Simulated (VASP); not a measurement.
# HgF2 (Fm-3m) in VASP: notebook, part 2 of 2

VASP 6.6.1. The steps go on from the part before.

## 3. Relaxation of cell and atoms, PBE+D3(BJ) (cell and atoms relaxed tightly for response)

INCAR reads:

```
SYSTEM = HgF2
  ALGO = Fast
  EDIFF = 1E-6
  EDIFFG = -0.001
  ENCUT = 600
  GGA = PE
  IBRION = 2
  ISIF = 3
  ISMEAR = 0
  IVDW = 12
  LASPH = .TRUE.
  LCHARG = .FALSE.
  LREAL = .FALSE.
  LWAVE = .FALSE.
  NELM = 100
  NSW = 80
  PREC = Accurate
  SIGMA = 0.01
```

KPOINTS reads:

```
k-points
0
G
  8 8 8
  0 0 0
```

POSCAR reads:

```
HgF2
1.0
    0.0000000000      2.8035687663      2.8035687663
    2.8035687663      0.0000000000      2.8035687663
    2.8035687663      2.8035687663      0.0000000000
Hg F
1 2
Direct
    0.0000000000      0.0000000000      0.0000000000
    0.2500000000      0.2500000000      0.2500000000
    0.7500000000      0.7500000000      0.7500000000
```

Potentials or basis: VASP PAW PBE potentials, release 64 (Hg, F).

The run is started by

```
cat potpaw_PBE.64/Hg/POTCAR potpaw_PBE.64/F/POTCAR > POTCAR
mpirun -np 1 vasp_std > vasp.out
```

OUTCAR:

```text
SYSTEM = HgF2
   EDIFF = 1E-6
   EDIFFG = -0.001
   ENCUT = 600
   GGA = PE
   IBRION = 2
   ISIF = 3
   ISMEAR = 0
   IVDW = 12
   LASPH = .TRUE.
   LREAL = .FALSE.
   NELM = 100
   NSW = 80
   PREC = Accurate
 IVDW          = 12

 ion  position               nearest neighbor table
   1  0.000  0.000  0.000-   3 2.43   3 2.43   3 2.43   2 2.43   3 2.43   2 2.43   2 2.43   2 2.43

   2  0.250  0.250  0.250-   1 2.43   1 2.43   1 2.43   1 2.43
   3  0.750  0.750  0.750-   1 2.43   1 2.43   1 2.43   1 2.43

  LATTYP: Found a face centered cubic cell.
 ALAT       =     5.6071375326

  Lattice vectors:

 A1 = (   0.0000000000,   2.8035687663,   2.8035687663)
 A2 = (   2.8035687663,   0.0000000000,   2.8035687663)
 A3 = (   2.8035687663,   2.8035687663,   0.0000000000)

Analysis of symmetry for initial positions (statically):
=====================================================================
 Subroutine PRICEL returns:
 Original cell was already a primitive cell.

 Routine SETGRP: Setting up the symmetry group for a
 face centered cubic supercell.

 Subroutine GETGRP returns: Found 48 space group operations
 (whereof 48 operations were pure point group operations)
 out of a pool of 48 trial point group operations.

The static configuration has the point symmetry O_h .

Analysis of symmetry for dynamics (positions and initial velocities):
=====================================================================
 Subroutine PRICEL returns:
 Original cell was already a primitive cell.

 Routine SETGRP: Setting up the symmetry group for a
 face centered cubic supercell.

 Subroutine GETGRP returns: Found 48 space group operations
 (whereof 48 operations were pure point group operations)
 out of a pool of 48 trial point group operations.

The dynamic configuration has the point symmetry O_h .

 Subroutine INISYM returns: Found 48 space group operations
 (whereof 48 operations are pure point group operations),
 and found     1 'primitive' translations

----------------------------------------------------------------------------------------

                                     Primitive cell

  volume of cell :      44.0721
[... 107 lines left out ...]
   EFERMI_NEDOS =   21; number of points for ismear=-14 and -15
   IALGO  =     68    algorithm
   IMIX   =      4    mixing-type and parameters
     AMIX     =   0.40;   BMIX     =  1.00
     AMIX_MAG =   1.60;   BMIX_MAG =  1.00
  volume/ion in A,a.u.               =      14.69        99.14
  Fermi-wavevector in a.u.,A,eV,Ry     =   1.373024  2.594639 25.649627  1.885194
  Thomas-Fermi vector in A             =   2.498578
   LORBIT       =      0    0 simple, 1 ext, 2 COOP (PROOUT), +10 PAW based schemes
   GGA     = PE    functional components
   LHFCALC =     F    Hartree Fock is set to
   AEXX    =    0.0000 exact exchange contribution
   IVDW    =    12    specifies the selected vdW correction
   LEPSILON=     F    determine dielectric tensor
   LRPA    =     F    only Hartree local field effects (RPA)
 conjugate gradient relaxation of ions
 non-spin polarized calculation
 RMM-DIIS sequential band-by-band and
 Gauss-broadening in eV      SIGMA  =   0.01
  energy-cutoff  :      600.00
  volume of cell :       44.07
 maximum number of plane-waves:      1480
   NGX = 15   NGY = 15   NGZ = 15

--------------------------------------- Ionic step        1  -------------------------------------------

 number of electron      26.0000020 magnetization

 Free energy of the ion-electron system (eV)
  ---------------------------------------------------
  ext. energy  EPLUGINS =         0.00000000
  ---------------------------------------------------
  free energy    TOTEN  =        -7.96963054 eV

  energy without entropy =       -7.96963054  energy(sigma->0) =       -7.96963054

------------------------ aborting loop because EDIFF is reached ----------------------------------------

 Edisp (eV)   -0.48172

 E8    (eV) :    -0.1864
[... 32 lines left out ...]
--------------------------------------- Ionic step        2  -------------------------------------------

 number of electron      26.0000018 magnetization

 E-fermi :  -1.2865     XC(G=0):  -9.9968

 val. band max:       -1.3764316409   @ k =   0.0000   0.0000   0.0000
 cond. band min:      -0.4711034716   @ k =   0.0000   0.0000   0.0000
 fundamental gap:      0.9053281693
 Fermi energy:        -1.2865265578

 k-point     1 :       0.0000    0.0000    0.0000
  band No.  band energies     occupation
      1     -22.1605      2.00000
      2     -21.3383      2.00000
      3      -6.2359      2.00000
      4      -6.2359      2.00000
      5      -6.2359      2.00000
      6      -4.5786      2.00000
[... 511 lines left out ...]
--------------------------------------- Ionic step        3  -------------------------------------------

 number of electron      26.0000019 magnetization

 Free energy of the ion-electron system (eV)
  ---------------------------------------------------
  ext. energy  EPLUGINS =         0.00000000
  ---------------------------------------------------
  free energy    TOTEN  =        -7.97169299 eV

  energy without entropy =       -7.97169299  energy(sigma->0) =       -7.97169299

 E-fermi :  -1.2719     XC(G=0): -10.0039

 val. band max:       -1.3626174876   @ k =   0.0000   0.0000   0.0000
 cond. band min:      -0.4573640418   @ k =   0.0000   0.0000   0.0000
 fundamental gap:      0.9052534458
 Fermi energy:        -1.2719488882

 k-point     1 :       0.0000    0.0000    0.0000
  band No.  band energies     occupation
      1     -22.1569      2.00000
      2     -21.3316      2.00000
      3      -6.2313      2.00000
      4      -6.2313      2.00000
      5      -6.2313      2.00000
      6      -4.5671      2.00000
[... 505 lines left out ...]
  FREE ENERGIE OF THE ION-ELECTRON SYSTEM (eV)
  ---------------------------------------------------
  free  energy   TOTEN  =        -8.4515433493 eV

  energy  without entropy=       -8.4515433493  energy(sigma->0) =       -8.45154335

 reached required accuracy - stopping structural energy minimisation
```

OSZICAR:

```text
N       E                     dE             d eps       ncg     rms          rms(c)
DAV:   1     0.217394469524E+03    0.21739E+03   -0.16709E+04  1010   0.169E+03
DAV:   2     0.892875360098E+00   -0.21650E+03   -0.21016E+03  1090   0.389E+02
DAV:   3    -0.972418860566E+01   -0.10617E+02   -0.10577E+02  1056   0.935E+01
DAV:   4    -0.979008581577E+01   -0.65897E-01   -0.65878E-01  1084   0.749E+00
[... 22 lines left out ...]
RMM:   3    -0.797169821968E+01    0.33133E-04   -0.97798E-05   986   0.849E-02    0.347E-02
RMM:   4    -0.797169238810E+01    0.58316E-05   -0.20316E-05   966   0.365E-02    0.264E-02
RMM:   5    -0.797169427375E+01   -0.18857E-05   -0.65840E-06   931   0.294E-02    0.193E-02
RMM:   6    -0.797169291145E+01    0.13623E-05   -0.19310E-06   520   0.136E-02    0.126E-03
RMM:   7    -0.797169299284E+01   -0.81385E-07   -0.17128E-07   470   0.391E-03
   3 F= -.84515433E+01 E0= -.84515433E+01  d E =-.194988E-03
```

CONTCAR:

```text
HgF2
   1.00000000000000
     0.0000000000000000    2.8071742965022142    2.8071742965022142
     2.8071742965022142    0.0000000000000000    2.8071742965022142
     2.8071742965022142    2.8071742965022142    0.0000000000000000
  Hg              F
     1     2
Direct
     0.0000000000000000    0.0000000000000000    0.0000000000000000
     0.2500000000000000    0.2500000000000000    0.2500000000000000
     0.7500000000000000    0.7500000000000000    0.7500000000000000

  0.00000000E+00  0.00000000E+00  0.00000000E+00
  0.00000000E+00  0.00000000E+00  0.00000000E+00
  0.00000000E+00  0.00000000E+00  0.00000000E+00
```

Wall time 45 s (1 thread of Intel Xeon Platinum 8375C at 2.90GHz (Ice Lake), shared host); peak memory 0.2 GiB.

What came out:

| Item | Value |
| --- | --- |
| Free energy | -8.4515 eV |
| Relaxed volume | 14.75 Å³/atom |
| Relaxed cell | a = 3.970 Å, b = 3.970 Å, c = 3.970 Å, α = 60.00°, β = 60.00°, γ = 60.00° |
| Space group after relaxing (to 0.05 Å) | Fm-3m (No. 225) |
| Energy gained by relaxing | 0.1 meV/atom |
| Ionic steps | 3 |
| Pressure after relaxing | 0.0 GPa |
| Band gap on the k mesh | 0.91 eV, direct |
| Dispersion energy per atom | -0.160 eV |

Step by step:
```csv
step,energy change (eV),largest force (eV/Å),pressure (GPa),volume (Å³)
1,0.0000,0.0000,0.39,44.07
2,-0.0002,0.0000,-0.09,44.30
3,-0.0002,0.0000,0.00,44.24
```

Final structure:
```cif
data_structure
_symmetry_space_group_name_H-M 'P 1'
_symmetry_Int_Tables_number 1
_cell_length_a 3.9699
_cell_length_b 3.9699
_cell_length_c 3.9699
_cell_angle_alpha 60.000
_cell_angle_beta 60.000
_cell_angle_gamma 60.000
_cell_volume 44.24
loop_
_atom_site_label
_atom_site_type_symbol
_atom_site_fract_x
_atom_site_fract_y
_atom_site_fract_z
_atom_site_occupancy
Hg1 Hg 0.00000 0.00000 0.00000 1
F1 F 0.25000 0.25000 0.25000 1
F2 F 0.75000 0.75000 0.75000 1
```

Levels at points of the mesh, in eV from the valence-band top:
| k point | band 10 | band 11 | band 12 | band 13 | band 14 | band 15 | band 16 | band 17 |
| --- | --- | --- | --- | --- | --- | --- | --- | --- |
| (0.00, 0.00, 0.00) | -1.26 | 0.00 | 0.00 | 0.00 | 0.91 | 11.78 | 11.78 | 11.78 |
| (0.50, 0.00, 0.00) | -1.98 | -1.98 | -0.07 | -0.07 | 4.48 | 8.28 | 13.17 | 13.17 |
| (0.50, 0.50, 0.00) | -2.56 | -0.87 | -0.14 | -0.14 | 5.08 | 8.61 | 11.73 | 12.85 |

Caveat: spin-orbit coupling is left out, which moves the levels of the heavy elements. Zero-point motion and thermal expansion aren't in these numbers.
